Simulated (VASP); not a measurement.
# TaF3 (Pm-3m) in VASP: notebook

One crystal, TaF3, is run at these levels: r2SCAN; tasks: single point.

All numbers are computed with VASP 6.6.1; they aren't measurements. Logs are shortened: lines on timing, memory, paths and dates and some standing lists are left out, and cuts for length are marked.

## (1) The crystal as given

Symmetry: Pm-3m, No. 221, cubic system. The conventional cell has a = 3.901 Å, b = 3.901 Å, c = 3.901 Å, α = 90.00°, β = 90.00°, γ = 90.00°. Ta (site symmetry m-3m) is surrounded by 6 F at 1.95 Å. Around F (site symmetry 4/mmm) lie 2 Ta at 1.95 Å.

## (2) Single point, r2SCAN

INCAR

```
PREC     = Accurate       # precision mode
ENCUT    = 400            # plane-wave cutoff, eV
EDIFF    = 1E-4           # SCF threshold, eV
ISMEAR   = 0              # smearing method
SIGMA    = 0.05           # smearing width, eV
LREAL    = F              # projectors in reciprocal space
LASPH    = T              # aspherical terms in the spheres
NELM     = 100            # most SCF steps
ALGO     = Normal         # electronic algorithm
ISIF     = 2              # what is computed and relaxed
LWAVE    = F              # write WAVECAR
LCHARG   = F              # write CHGCAR
METAGGA  = R2SCAN         # meta-GGA
LMIXTAU  = T            
NBANDS   = 24             # bands
ADDGRID  = F
```

KPOINTS

```
regular mesh
0
Gamma
  4 4 4
```

POSCAR

```
TaF3
1.0
    3.9012000000      0.0000000000      0.0000000000
    0.0000000000      3.9012000000      0.0000000000
    0.0000000000      0.0000000000      3.9012000000
Ta F
1 3
Direct
   -0.0141890000     -0.0157530000     -0.0040190000
   -0.0220530000      0.0281520000      0.5166160000
   -0.0254070000      0.5112760000     -0.0133380000
    0.5232240000     -0.0075480000      0.0072360000
```

Potentials or basis: VASP PAW PBE potentials, release 64 (Ta_pv, F).

On the command line:

```console
cat potpaw_PBE.64/Ta_pv/POTCAR potpaw_PBE.64/F/POTCAR > POTCAR
mpirun -np 1 vasp_std > vasp.out
```

OUTCAR:

```text
PREC = Accurate
   ENCUT = 400
   EDIFF = 1E-4
   ISMEAR = 0
   LREAL = F
   LASPH = T
   NELM = 100
   ISIF = 2
   METAGGA = R2SCAN

 Found     36 irreducible k-points:

 Following reciprocal coordinates:
            Coordinates               Weight
  0.000000  0.000000  0.000000      1.000000
  0.250000  0.000000  0.000000      2.000000
  0.000000  0.250000  0.000000      2.000000
  0.000000  0.000000  0.250000      2.000000
  0.500000  0.000000  0.000000      1.000000
  0.000000  0.500000  0.000000      1.000000
   k-points           NKPTS =     36   k-points in BZ     NKDIM =     36   number of bands    NBANDS=     24
   number of dos      NEDOS =    301   number of ions     NIONS =      4
   total plane-waves  NPLWV =  21952
   dimension x,y,z NGX =    28 NGY =   28 NGZ =   28
   dimension x,y,z NGXF=    56 NGYF=   56 NGZF=   56
   ions per type =               1   3
   NGX,Y,Z   is equivalent  to a cutoff of  11.93, 11.93, 11.93 a.u.
   NGXF,Y,Z  is equivalent  to a cutoff of  23.86, 23.86, 23.86 a.u.
 SYSTEM =  unknown system
   PREC   = accura    normal or accurate (medium, high low for compatibility)
   ISTART =      0    job   : 0-new  1-cont  2-samecut
   ICHARG =      2    charge: 1-file 2-atom 10-const
   ISPIN  =      1    spin polarized calculation?
   LNONCOLLINEAR =      F non collinear calculations
   LSORBIT =      F    spin-orbit coupling
   LASPH  =      T    aspherical Exc in radial PAW
   ENCUT  =  400.0 eV  29.40 Ry    5.42 a.u.   6.36  6.36  6.36*2*pi/ulx,y,z
   NELM   =    100;   NELMIN=  2; NELMDL= -5     # of ELM steps
   EDIFF  = 0.1E-03   stopping-criterion for ELM
   LREAL  =      F    real-space projection
   EDIFFG = 0.1E-02   stopping-criterion for IOM
   NSW    =      0    number of steps for IOM
   IBRION =     -1    ionic relax: 0-MD 1-quasi-New 2-CG
   NFREE  =      0    steps in history (QN), initial steepest desc. (CG)
   ISIF   =      2    stress and relaxation
   ISYM   =      2    0-nonsym 1-usesym 2-fastsym
   POTIM  = 0.5000    time-step for ionic-motion
   TEBEG  =    0.0;   TEEND  =   0.0 temperature during run
   PSTRESS=    0.0 pullay stress
   NELECT =      32.0000    total number of electrons
   NUPDOWN=      -1.0000    fix difference up-down
   EMIN   =  10.00;   EMAX   =-10.00  energy-range for DOS
   EFERMI =   0.00;   METHOD = LEGACY
   ISMEAR =     0;   SIGMA  =   0.05  broadening in eV -4-tet -1-fermi 0-gaus
   EFERMI_NEDOS =   21; number of points for ismear=-14 and -15
   IALGO  =     38    algorithm
   IMIX   =      4    mixing-type and parameters
     AMIX     =   0.40;   BMIX     =  1.00
     AMIX_MAG =   1.60;   BMIX_MAG =  1.00
  volume/ion in A,a.u.               =      14.84       100.17
  Fermi-wavevector in a.u.,A,eV,Ry     =   1.332273  2.517631 24.149685  1.774952
  Thomas-Fermi vector in A             =   2.461221
   LORBIT       =      0    0 simple, 1 ext, 2 COOP (PROOUT), +10 PAW based schemes
   METAGGA = R2SCAN    functional components
   LHFCALC =     F    Hartree Fock is set to
   AEXX    =    0.0000 exact exchange contribution
   IVDW    =     0    specifies the selected vdW correction
   LEPSILON=     F    determine dielectric tensor
   LRPA    =     F    only Hartree local field effects (RPA)
 non-spin polarized calculation
 Gauss-broadening in eV      SIGMA  =   0.05
  energy-cutoff  :      400.00
  volume of cell :       59.37
 maximum number of plane-waves:      1108
 NGX is ok and might be reduce to    28
   NGX = 13   NGY = 13   NGZ = 13

 number of electron      31.9999967 magnetization

 Free energy of the ion-electron system (eV)
  ---------------------------------------------------
  ext. energy  EPLUGINS =         0.00000000
  ---------------------------------------------------
  free energy    TOTEN  =       -66.78301709 eV

  energy without entropy =      -66.77984629  energy(sigma->0) =      -66.78143169

 E-fermi :   5.1620     XC(G=0):  -9.6608

 val. band max:        5.1356613920   @ k =   0.2500   0.2500   0.2500
 cond. band min:       5.1778620149   @ k =   0.2500  -0.2500   0.2500
 fundamental gap:      0.0422006229
 Fermi energy:         5.1620176712

 k-point     1 :       0.0000    0.0000    0.0000
  band No.  band energies     occupation
      1     -33.6966      2.00000
      2     -33.5930      2.00000
      3     -33.4804      2.00000
      4     -25.8562      2.00000
      5     -25.5818      2.00000
      6     -25.4903      2.00000
[... 16 lines left out ...]
     23      13.6473      0.00000
     24      13.7958      0.00000

 k-point     2 :       0.2500    0.0000    0.0000
  band No.  band energies     occupation
      1     -33.9081      2.00000
      2     -33.5902      2.00000
      3     -33.4791      2.00000
      4     -25.7779      2.00000
      5     -25.5005      2.00000
      6     -25.0471      2.00000
[... 16 lines left out ...]
     23      14.1275      0.00000
     24      14.1491      0.00000

 k-point     3 :       0.0000    0.2500    0.0000
  band No.  band energies     occupation
      1     -33.8069      2.00000
      2     -33.6935      2.00000
      3     -33.4832      2.00000
      4     -25.7447      2.00000
      5     -25.5326      2.00000
      6     -25.0392      2.00000
[... 16 lines left out ...]
     23      14.1182      0.00000
     24      14.1802      0.00000

 k-point     4 :       0.0000    0.0000    0.2500
  band No.  band energies     occupation
      1     -33.7309      2.00000
      2     -33.6745      2.00000
      3     -33.5713      2.00000
      4     -25.7768      2.00000
      5     -25.5827      2.00000
      6     -24.9847      2.00000
[... 16 lines left out ...]
     23      14.0682      0.00000
     24      14.1522      0.00000

 k-point     5 :       0.5000    0.0000    0.0000
  band No.  band energies     occupation
      1     -34.1026      2.00000
      2     -33.5872      2.00000
      3     -33.4767      2.00000
      4     -25.7708      2.00000
      5     -25.4975      2.00000
      6     -24.4296      2.00000
[... 16 lines left out ...]
     23      14.1599      0.00000
     24      14.6826      0.00000

 k-point     6 :       0.0000    0.5000    0.0000
  band No.  band energies     occupation
      1     -34.0056      2.00000
      2     -33.6907      2.00000
      3     -33.4812      2.00000
      4     -25.7308      2.00000
      5     -25.5296      2.00000
      6     -24.4204      2.00000
[... 16 lines left out ...]
     23      14.1599      0.00000
     24      14.7618      0.00000

 [... further k-points ...]
[... 5 lines left out ...]
  --------------------------------------------------------------------------------------
  -------------------------------------------------------------------------------------
  Total        9.7129688      8.0405743      6.9200284      0.0090136     -0.2628617     -0.2695475
  in kB      262.1005479    216.9716572    186.7341761      0.2432273     -7.0932174     -7.2736294
  external PRESSURE =     221.9354604 kB  Pullay stress =       0.0000000 kB

 VOLUME and BASIS-vectors are now :
 -----------------------------------------------------------------------------
  energy-cutoff  :      400.00
  volume of cell :       59.37
      direct lattice vectors                 reciprocal lattice vectors
     3.901200000  0.000000000  0.000000000     0.256331385  0.000000000  0.000000000
     0.000000000  3.901200000  0.000000000     0.000000000  0.256331385  0.000000000
     0.000000000  0.000000000  3.901200000     0.000000000  0.000000000  0.256331385

 POSITION                                       TOTAL-FORCE (eV/Angst)
 -----------------------------------------------------------------------------------
      3.84585      3.83974      3.88552         5.615350      4.582203      2.841327
      3.81517      0.10983      2.01542         0.112441     -0.528619     -2.869380
      3.80208      1.99459      3.84917         0.126588     -3.983945      0.094175
      2.04120      3.87175      0.02823        -5.854378     -0.069639     -0.066123
 -----------------------------------------------------------------------------------
    total drift:                               -0.047715      0.018339     -0.037932

  FREE ENERGIE OF THE ION-ELECTRON SYSTEM (eV)
  ---------------------------------------------------
  free  energy   TOTEN  =       -66.7830170879 eV

  energy  without entropy=      -66.7798462855  energy(sigma->0) =      -66.78143169
```

OSZICAR:

```text
N       E                     dE             d eps       ncg     rms          rms(c)
DAV:   1     0.182254938918E+03    0.18225E+03   -0.16097E+04  1736   0.110E+03
DAV:   2    -0.682215387072E+02   -0.25048E+03   -0.24261E+03  2152   0.341E+02
DAV:   3    -0.791299272912E+02   -0.10908E+02   -0.10860E+02  2104   0.731E+01
[... 13 lines left out ...]
DAV:  17    -0.667679665987E+02   -0.13448E-01   -0.30881E-03  1984   0.516E-01    0.134E+00
DAV:  18    -0.667848667955E+02   -0.16900E-01   -0.37877E-03  2056   0.524E-01    0.143E+00
DAV:  19    -0.667808845218E+02    0.39823E-02   -0.21372E-03  1840   0.509E-01    0.122E+00
DAV:  20    -0.667833527130E+02   -0.24682E-02   -0.13749E-02  1888   0.124E+00    0.435E-01
DAV:  21    -0.667830540935E+02    0.29862E-03   -0.18596E-03  2056   0.379E-01    0.172E-01
DAV:  22    -0.667830170879E+02    0.37006E-04   -0.10154E-04  1496   0.922E-02
   1 F= -.66783017E+02 E0= -.66781432E+02  d E =-.317080E-02
```

Run time: 2.7 min. Hardware: 1 thread of Intel Xeon Platinum 8259CL at 2.50GHz (Skylake/Cascade Lake), shared host; peak memory 0.18 GiB.

These settings aren't checked as converged: the numbers below hold their error.

Results:

```
Free energy            : -66.7830 eV
Largest force          : 7.785 eV/Å
Band gap on the k mesh : none (metal or under the smearing width)
```

Caveat: the k mesh is coarse (spacing up to 0.40 Å⁻¹), so the values aren't converged; the cutoff is under 1.25 times the usual one of these potentials, so pressure, stress and relaxed cells hold a basis-set (Pulay) error; the PAW data sets were made with another functional, which shifts forces and pressure a little.

## (3) Single point, r2SCAN

INCAR, as its differences from that of step 2:

```diff
@@ -2,3 +2,3 @@
 ENCUT    = 400            # plane-wave cutoff, eV
-EDIFF    = 1E-4           # SCF threshold, eV
+EDIFF    = 1E-5           # SCF threshold, eV
 ISMEAR   = 0              # smearing method
```

KPOINTS is that of step 2.

POSCAR

```
TaF3
1.0
    3.9012000000      0.0000000000      0.0000000000
    0.0000000000      3.9012000000      0.0000000000
    0.0000000000      0.0000000000      3.9012000000
Ta F
1 3
Direct
    0.0000000000      0.0000000000      0.0000000000
    0.0000000000      0.0000000000      0.5000000000
    0.0000000000      0.5000000000      0.0000000000
    0.5000000000      0.0000000000      0.0000000000
```

Potentials or basis: VASP PAW PBE potentials, release 64 (Ta_pv, F).

On the command line:

```console
cat potpaw_PBE.64/Ta_pv/POTCAR potpaw_PBE.64/F/POTCAR > POTCAR
mpirun -np 1 vasp_std > vasp.out
```

Run time: 56 s. Hardware: 1 thread of Intel Xeon Platinum 8259CL at 2.50GHz (Skylake/Cascade Lake), shared host; peak memory 0.16 GiB.

The run converged, but some of its settings lie outside the range that counts as converged, so its numbers aren't taken as properties of the crystal.

Results:

```
Free energy            : -67.5789 eV
Band gap on the k mesh : none (metal or under the smearing width)
```

Caveat: the k mesh is coarse (spacing up to 0.40 Å⁻¹), so the values aren't converged; the cutoff is under 1.25 times the usual one of these potentials, so pressure, stress and relaxed cells hold a basis-set (Pulay) error; the PAW data sets were made with another functional, which shifts forces and pressure a little.
